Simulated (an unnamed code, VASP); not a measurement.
# Si27C26O (Moissanite 3C): VASP beside the unnamed code, part 2 of 2

One calculation is typed for both programs; each brings its own data sets and cutoff. How far apart do they land?  The structure shown is the end of the VASP relaxation below.

VASP 6.6.1 and the unnamed code.

So far: The structure; VASP: relaxation, PBEsol.

## 3. The unnamed code: single point, PBEsol

Level of this step: the unnamed code beside VASP: Kohn-Sham DFT, plane waves, PBEsol (unnamed code).

The unnamed code runs on its default PAW (the set named soft_2) files.

The same cell, functional, mesh and smearing now go to the unnamed code, which takes its cutoff from its data sets.

The input, input.yaml:

```yaml
crystal:
  lattice:
    - [0.0, 6.537, 6.537]
    - [6.537, 0.0, 6.537]
    - [6.537, 6.537, 0.0]
  atoms:
    - { symbol: Si, position: [0.99985142, 0.9998879, 0.99996974] }
    - { symbol: Si, position: [0.99866506, 0.99847078, 0.33517565] }
    - { symbol: Si, position: [0.99856267, 0.99832821, 0.66778654] }
    - { symbol: Si, position: [0.99864312, 0.33467786, 0.99892727] }
    - { symbol: Si, position: [0.98416148, 0.33833825, 0.33882981] }
    - { symbol: Si, position: [0.99851776, 0.33504946, 0.667665] }
    - { symbol: Si, position: [0.99856843, 0.66710728, 0.99899803] }
    - { symbol: Si, position: [0.99862043, 0.66755621, 0.33502578] }
    - { symbol: Si, position: [0.99913356, 0.66666094, 0.66704144] }
    - { symbol: Si, position: [0.33498824, 0.99842075, 0.99877259] }
    - { symbol: Si, position: [0.33844881, 0.98423426, 0.33862196] }
    - { symbol: Si, position: [0.3348026, 0.99881316, 0.6675068] }
    - { symbol: Si, position: [0.33840683, 0.33820754, 0.98477841] }
    - { symbol: Si, position: [0.33856345, 0.33869151, 0.33872891] }
    - { symbol: Si, position: [0.33422801, 0.33408149, 0.66603302] }
    - { symbol: Si, position: [0.33487304, 0.66757837, 0.99866422] }
    - { symbol: Si, position: [0.33421698, 0.66566654, 0.33436844] }
    - { symbol: Si, position: [0.33405709, 0.66558608, 0.66601989] }
    - { symbol: Si, position: [0.66747631, 0.99847857, 0.99884634] }
    - { symbol: Si, position: [0.667529, 0.99878497, 0.33505716] }
    - { symbol: Si, position: [0.6668673, 0.99900244, 0.66710418] }
    - { symbol: Si, position: [0.66738697, 0.33506118, 0.99875764] }
    - { symbol: Si, position: [0.66571917, 0.33415332, 0.3344627] }
    - { symbol: Si, position: [0.66571621, 0.3340567, 0.66608324] }
    - { symbol: Si, position: [0.66687937, 0.66674005, 0.99931203] }
    - { symbol: Si, position: [0.66567146, 0.66570385, 0.33441514] }
    - { symbol: Si, position: [0.66672472, 0.66702183, 0.6669233] }
    - { symbol: O, position: [0.24979835, 0.24976419, 0.24996801] }
    - { symbol: C, position: [0.24896974, 0.24922945, 0.58290777] }
    - { symbol: C, position: [0.24907557, 0.24883944, 0.91922048] }
    - { symbol: C, position: [0.24906934, 0.58282433, 0.24913026] }
    - { symbol: C, position: [0.24955209, 0.58327819, 0.58361626] }
    - { symbol: C, position: [0.24897056, 0.58244123, 0.9192713] }
    - { symbol: C, position: [0.24910448, 0.918784, 0.2491726] }
    - { symbol: C, position: [0.24899075, 0.91882, 0.58286312] }
    - { symbol: C, position: [0.24957285, 0.9167656, 0.91665594] }
    - { symbol: C, position: [0.5826649, 0.24920499, 0.24925476] }
    - { symbol: C, position: [0.58348583, 0.24942675, 0.58371288] }
    - { symbol: C, position: [0.58264203, 0.24892889, 0.91924019] }
    - { symbol: C, position: [0.58343727, 0.58336333, 0.24974594] }
    - { symbol: C, position: [0.58329493, 0.58333751, 0.58365501] }
    - { symbol: C, position: [0.58330237, 0.58349605, 0.9165208] }
    - { symbol: C, position: [0.58266106, 0.91894215, 0.24927799] }
    - { symbol: C, position: [0.58324621, 0.91664653, 0.5834713] }
    - { symbol: C, position: [0.58339596, 0.91630975, 0.91668287] }
    - { symbol: C, position: [0.91884131, 0.2489282, 0.24936494] }
    - { symbol: C, position: [0.91895152, 0.24878809, 0.58306514] }
    - { symbol: C, position: [0.91655326, 0.24967321, 0.9168452] }
    - { symbol: C, position: [0.91883796, 0.58251151, 0.2494101] }
    - { symbol: C, position: [0.91631779, 0.58348547, 0.58346229] }
    - { symbol: C, position: [0.91649779, 0.58307601, 0.91667907] }
    - { symbol: C, position: [0.91674332, 0.91669054, 0.24973246] }
    - { symbol: C, position: [0.91642336, 0.91619199, 0.58361353] }
    - { symbol: C, position: [0.91663721, 0.9163171, 0.9169471] }
total_charge: 2
hamiltonian:
  xc: pbesol
  pseudopotentials: { kind: paw }
kpoints:
  mp_grid: { grid: [2, 2, 2] }
scf:
  occupations: { method: gaussian, width: 0.05 }
  n_extra_bands: 17
output:
  forces: true
  eigenvalues: true
  write_density: true
  write_potential: true
  elf: true
  volumetric_format: npy
```

Launch:

```console
> dft run input.yaml --threads 8 --pin off --max-ram 18432MiB --backend cpu --events-out ev --progress --plain --runs-dir out
```

Numbers of over 12 decimals in the logs are rounded to 6 here.

The log of the run:

```text
scf.n_extra_bands = 17 over 108 filled bands (N_el = 216.0): the run solves 125 bands
Engine: dft, aarch64-unknown-linux-gnu
Pseudopotentials: kind: paw
Pseudopotential: Si, paw, valence charge 4, recommended cutoff 420 eV (normal), Si.paw
Pseudopotential: O, paw, valence charge 6, recommended cutoff 420 eV (normal), O.paw
Pseudopotential: C, paw, valence charge 4, recommended cutoff 420 eV (normal), C.paw
Functional definition: PBEsol
  exchange = pbesol_x
  correlation = pbesol_c
Crystal: 54 atoms, lattice volume = 558.683 Å³
Basis set: ecut = 420 eV, 10969 PW (Γ), exchange–correlation on 128×128×128 points (8 copies of the dense FFT grid, shifted against one another)
Bands: 125, of which v1, the nominal top of the filled ones, is band 108 counted from 1 (107 counted from 0)
Symmetry: 1 space group operations
Space group: P1 (ITA 1), of the structure as read, at distance tolerance 8.2e-5 Å
k-points: 8
Non-local potential: Si, projectors of the file, l = 0: 2, l = 1: 2, l = 2: 2
Non-local potential: O, projectors of the file, l = 0: 2, l = 1: 2, l = 2: 1
Non-local potential: C, projectors of the file, l = 0: 2, l = 1: 2, l = 2: 1
PAW form: soft (Blöchl's): semilocal exchange-correlation on the pseudo side does not see the compensation charge
PAW frozen core: Si, regenerated for the run's functional, and the local potential with it (the file was generated under x = pbe(κ = 0.804, μ = 0.219515), c = pbe(β = 0.066725))
PAW frozen core: O, regenerated for the run's functional, and the local potential with it (the file was generated under x = pbe(κ = 0.804, μ = 0.219515), c = pbe(β = 0.066725))
PAW frozen core: C, regenerated for the run's functional, and the local potential with it (the file was generated under x = pbe(κ = 0.804, μ = 0.219515), c = pbe(β = 0.066725))
PAW one-centre angular grid: Si, 110 points (default); XC on 64 Gauss nodes
PAW one-centre angular grid: O, 110 points (default); XC on 64 Gauss nodes
PAW one-centre angular grid: C, 110 points (default); XC on 64 Gauss nodes
Initial density: superposition of atomic densities (neutral atoms scaled as one to the charged cell's electrons: chi_scale 0, normalization atom), corrected by the library's trained network
Initial wavefunctions: pseudopotential atomic-orbital guess
Functional: x = pbesol(κ = 0.804, μ = 0.123457), c = pbesol(β = 0.046)
SCF iter   1: F=—  HF=-23789.483362 eV  |F-HF|=—  |Δ(HF+E_count)|=         —  Δρ=3.87e-3  dr2=1.94e-1  ethr=1.77e-3  ⟨swp⟩=6.6  Hψ=4809  notcnv=0  defer=41
preconditioner: auto → Resta (q_TF=auto, 2.329 Å⁻¹)  ε∞=6.3  [insulator: Δε(μ)=1.206 eV  Ē_g=9.986 eV  σ=0.050 eV  W_gap=1.00  n_scr=112 (ndim 8)  ℏωp=23.1 eV  f_vac=0.000  D(μ)=0.00/eV (n_scr^D=0)  ε∞_Penn≈6.3]
SCF iter   2: F=—  HF=-23789.447272 eV  |F-HF|=—  |Δ(HF+E_count)|=   3.61e-2  Δρ=1.94e-3  dr2=4.72e-2  ethr=8.98e-5  ⟨swp⟩=2.0  Hψ=2048  notcnv=0  defer=84
SCF iter   3: F=—  HF=-23789.437981 eV  |F-HF|=—  |Δ(HF+E_count)|=   9.29e-3  Δρ=1.18e-3  dr2=9.37e-3  ethr=2.18e-5  ⟨swp⟩=2.0  Hψ=1804  notcnv=0  defer=84
SCF iter   4: F=—  HF=-23789.435760 eV  |F-HF|=—  |Δ(HF+E_count)|=   2.22e-3  Δρ=3.15e-4  dr2=8.82e-4  ethr=4.34e-6  ⟨swp⟩=2.0  Hψ=1701  notcnv=0  defer=84
SCF iter   5: F=—  HF=-23789.435564 eV  |F-HF|=—  |Δ(HF+E_count)|=   1.96e-4  Δρ=9.64e-5  dr2=4.58e-5  ethr=4.08e-7  ⟨swp⟩=2.2  Hψ=1662  notcnv=0  defer=84
SCF iter   6: F=—  HF=-23789.435828 eV  |F-HF|=—  |Δ(HF+E_count)|=   2.64e-4  Δρ=1.92e-5  dr2=2.02e-6  ethr=2.12e-8  ⟨swp⟩=2.0  Hψ=1709  notcnv=0  defer=91
SCF iter   7: F=—  HF=-23789.435828 eV  |F-HF|=—  |Δ(HF+E_count)|=   3.90e-8  Δρ=4.54e-6  dr2=1.24e-7  ethr=9.33e-10  ⟨swp⟩=2.0  Hψ=1773  notcnv=0  defer=91
SCF iter   8: F=-23789.435828 eV  HF=-23789.435828 eV  |F-HF|=1.54e-9  |Δ(HF+E_count)|=   1.02e-8  Δρ=1.31e-6  dr2=9.09e-9  ethr=4.63e-11  ⟨swp⟩=17.4  Hψ=8352  notcnv=0
SCF 1 converged in 8 iterations: F = -23789.435828 eV  dr2 = 9.09e-9
  greatest PAW one-centre occupation: 0.858 electrons in one spin orbital (limit 2), on the O atom at site 27 (counted from 0), in its partial waves of l = 0
SCF converged after 8 iterations
Free energy (F): -23789.435828 eV
Harris-Foulkes:  -23789.435828 eV  (|F-HF|=1.54e-9)
Internal energy: -23789.435828 eV  (E = F + TS)
E sigma→0 (E₀):  -23789.435828 eV
Fermi energy:    9.968117 eV
--- Per-component energies (eV) ---
  E_band       = 724.187605
  E_kinetic    = 3700.295287
  E_local      = -3090.462276  (includes V_loc(G=0)·N_el)
  E_nonlocal   = 1415.329496
  E_hartree    = 963.737263
  E_xc         = -2826.191425
  E_vxc        = -2950.580705  (∫ρ·V_xc dr)
  E_paw        = -16101.785740  (= ΣΔE_a)
  E_vpaw       = -277.869608  (= ΣTr[D̂ρ^β])
  E_aug_tail   = 0.002741  (compensation charges beyond the density's cutoff)
  E_ewald      = -7851.797212
  E_core_change = 1.436039  (= ΣΔE_core)
  E_smearing   = -0.000000  (= −TS)
  E_closure    = 0.000000  (closes the sum)
  E_deformation_potential = 36.062050  (in the stress; not in F)
  Σ components = -23789.435828   (vs F -23789.435828, Δ=0.00e0)
--- Forces (eV/Å), atoms counted from 1 ---
  atom   1  Si     0.00418528     0.00134304    -0.00202639
  atom   2  Si     0.00373843    -0.00198141    -0.00682600
  atom   3  Si     0.00067708    -0.00326924     0.00047691
  atom   4  Si     0.00400541    -0.01482058     0.00578634
  atom   5  Si    -0.00726021     0.00889528    -0.00004219
  atom   6  Si     0.00424704     0.00180374    -0.00062685
  atom   7  Si     0.00181504    -0.01751803     0.01078254
  atom   8  Si     0.00905938     0.00876913    -0.01041281
  atom   9  Si     0.00957927    -0.00093731    -0.00878543
  atom  10  Si    -0.00155689    -0.00376932     0.00687903
  atom  11  Si     0.00244997    -0.00246713     0.00008088
  atom  12  Si    -0.00757883     0.01990577     0.00050051
  atom  13  Si    -0.00086415    -0.00550875    -0.00344599
  atom  14  Si    -0.00168427    -0.00673866    -0.01236211
  atom  15  Si    -0.00509974    -0.00297198     0.00677752
  atom  16  Si    -0.00214923     0.00903877     0.00496300
  atom  17  Si    -0.00305478     0.00953279    -0.00430187
  atom  18  Si    -0.01368206     0.00139228     0.00320073
  atom  19  Si    -0.00340807     0.00151408    -0.00149936
  atom  20  Si    -0.00406401     0.00624283    -0.01537745
  atom  21  Si    -0.00455390    -0.00446697    -0.00635382
  atom  22  Si     0.00497634     0.00673780     0.00708532
  atom  23  Si     0.01027616    -0.00231574    -0.00478004
  atom  24  Si    -0.00540966    -0.02179625     0.00013993
[...]
atom  47  C      0.00151533    -0.01872333     0.00454730
  atom  48  C      0.00003644    -0.00058151     0.00383465
  atom  49  C     -0.00125929    -0.00231306     0.00261743
  atom  50  C     -0.00354970     0.00821026    -0.00070054
  atom  51  C      0.00807316    -0.00516825     0.00384223
  atom  52  C      0.00891304    -0.00358364    -0.01211258
  atom  53  C      0.00713903     0.00263987     0.01343464
  atom  54  C      0.00354250    -0.00357553     0.00466097
  max |Σ_I F_I| component: 1.58e-6 eV/Å
--- Band table (eV; the first three rows and the last of 8) ---
  k-point 0: bands = [... 104 lower, 8.6509, 9.3786, 9.3788, 9.3796, 10.7364, 11.9351, 11.9379, 11.9390, ... 13 higher]
  k-point 1: bands = [... 104 lower, 8.9451, 8.9459, 9.1429, 9.1436, 11.1991, 11.9928, 11.9964, 12.0236, ... 13 higher]
  k-point 2: bands = [... 104 lower, 8.9456, 8.9460, 9.1427, 9.1433, 11.1996, 11.9930, 11.9968, 12.0231, ... 13 higher]
  k-point 7: bands = [... 104 lower, 8.9448, 8.9468, 9.1421, 9.1429, 11.2006, 11.9947, 11.9960, 12.0220, ... 13 higher]
```

Run time: 16 s. Hardware: 8 threads of Arm Neoverse N1, shared host; peak memory 3.4 GiB.

## 4. Side by side

Known differences besides the PAW data sets themselves: the cutoff is 420 eV in the unnamed code and 400 eV in VASP (PREC = Normal, projectors in real space); the unnamed code makes its cores anew for this functional, VASP keeps those of its PBE data sets; VASP leaves aspherical gradient terms in its spheres out (LASPH is not set), the unnamed code keeps them. Total energies have different zeros and are not compared.

The two programs side by side:

| quantity | unnamed code | VASP | difference |
| --- | --- | --- | --- |
| gap on the k mesh (eV) | 1.177 | 1.160 | +0.018 |

At this near-relaxed geometry the largest component of a force difference is 16 meV/Å.

## 5. Outcome

| Item | Value |
| --- | --- |
| difference in gap on the k mesh (single point, PBEsol) | 0.018 eV |

What this shows: The difference in gap on the k mesh is 0.018 eV (single point, PBEsol), within the 0.08 eV picked in this series as the mark of a large difference. Differences of this kind measure data sets and numerical settings, not the functional's error against experiment.

[Lines on the potential files, build, host, timing and source positions are cut from VASP's logs without a mark.]

[Logs are printed without paths, hosts, clocks, repeated set-up lines and the standing remarks that a program may print on its own settings, such as how far it seeks lower states.]

[Hosts, paths, dates, database ids (printed as entryN), source tags and the programs' standing remarks are cut or masked in the printed files.]
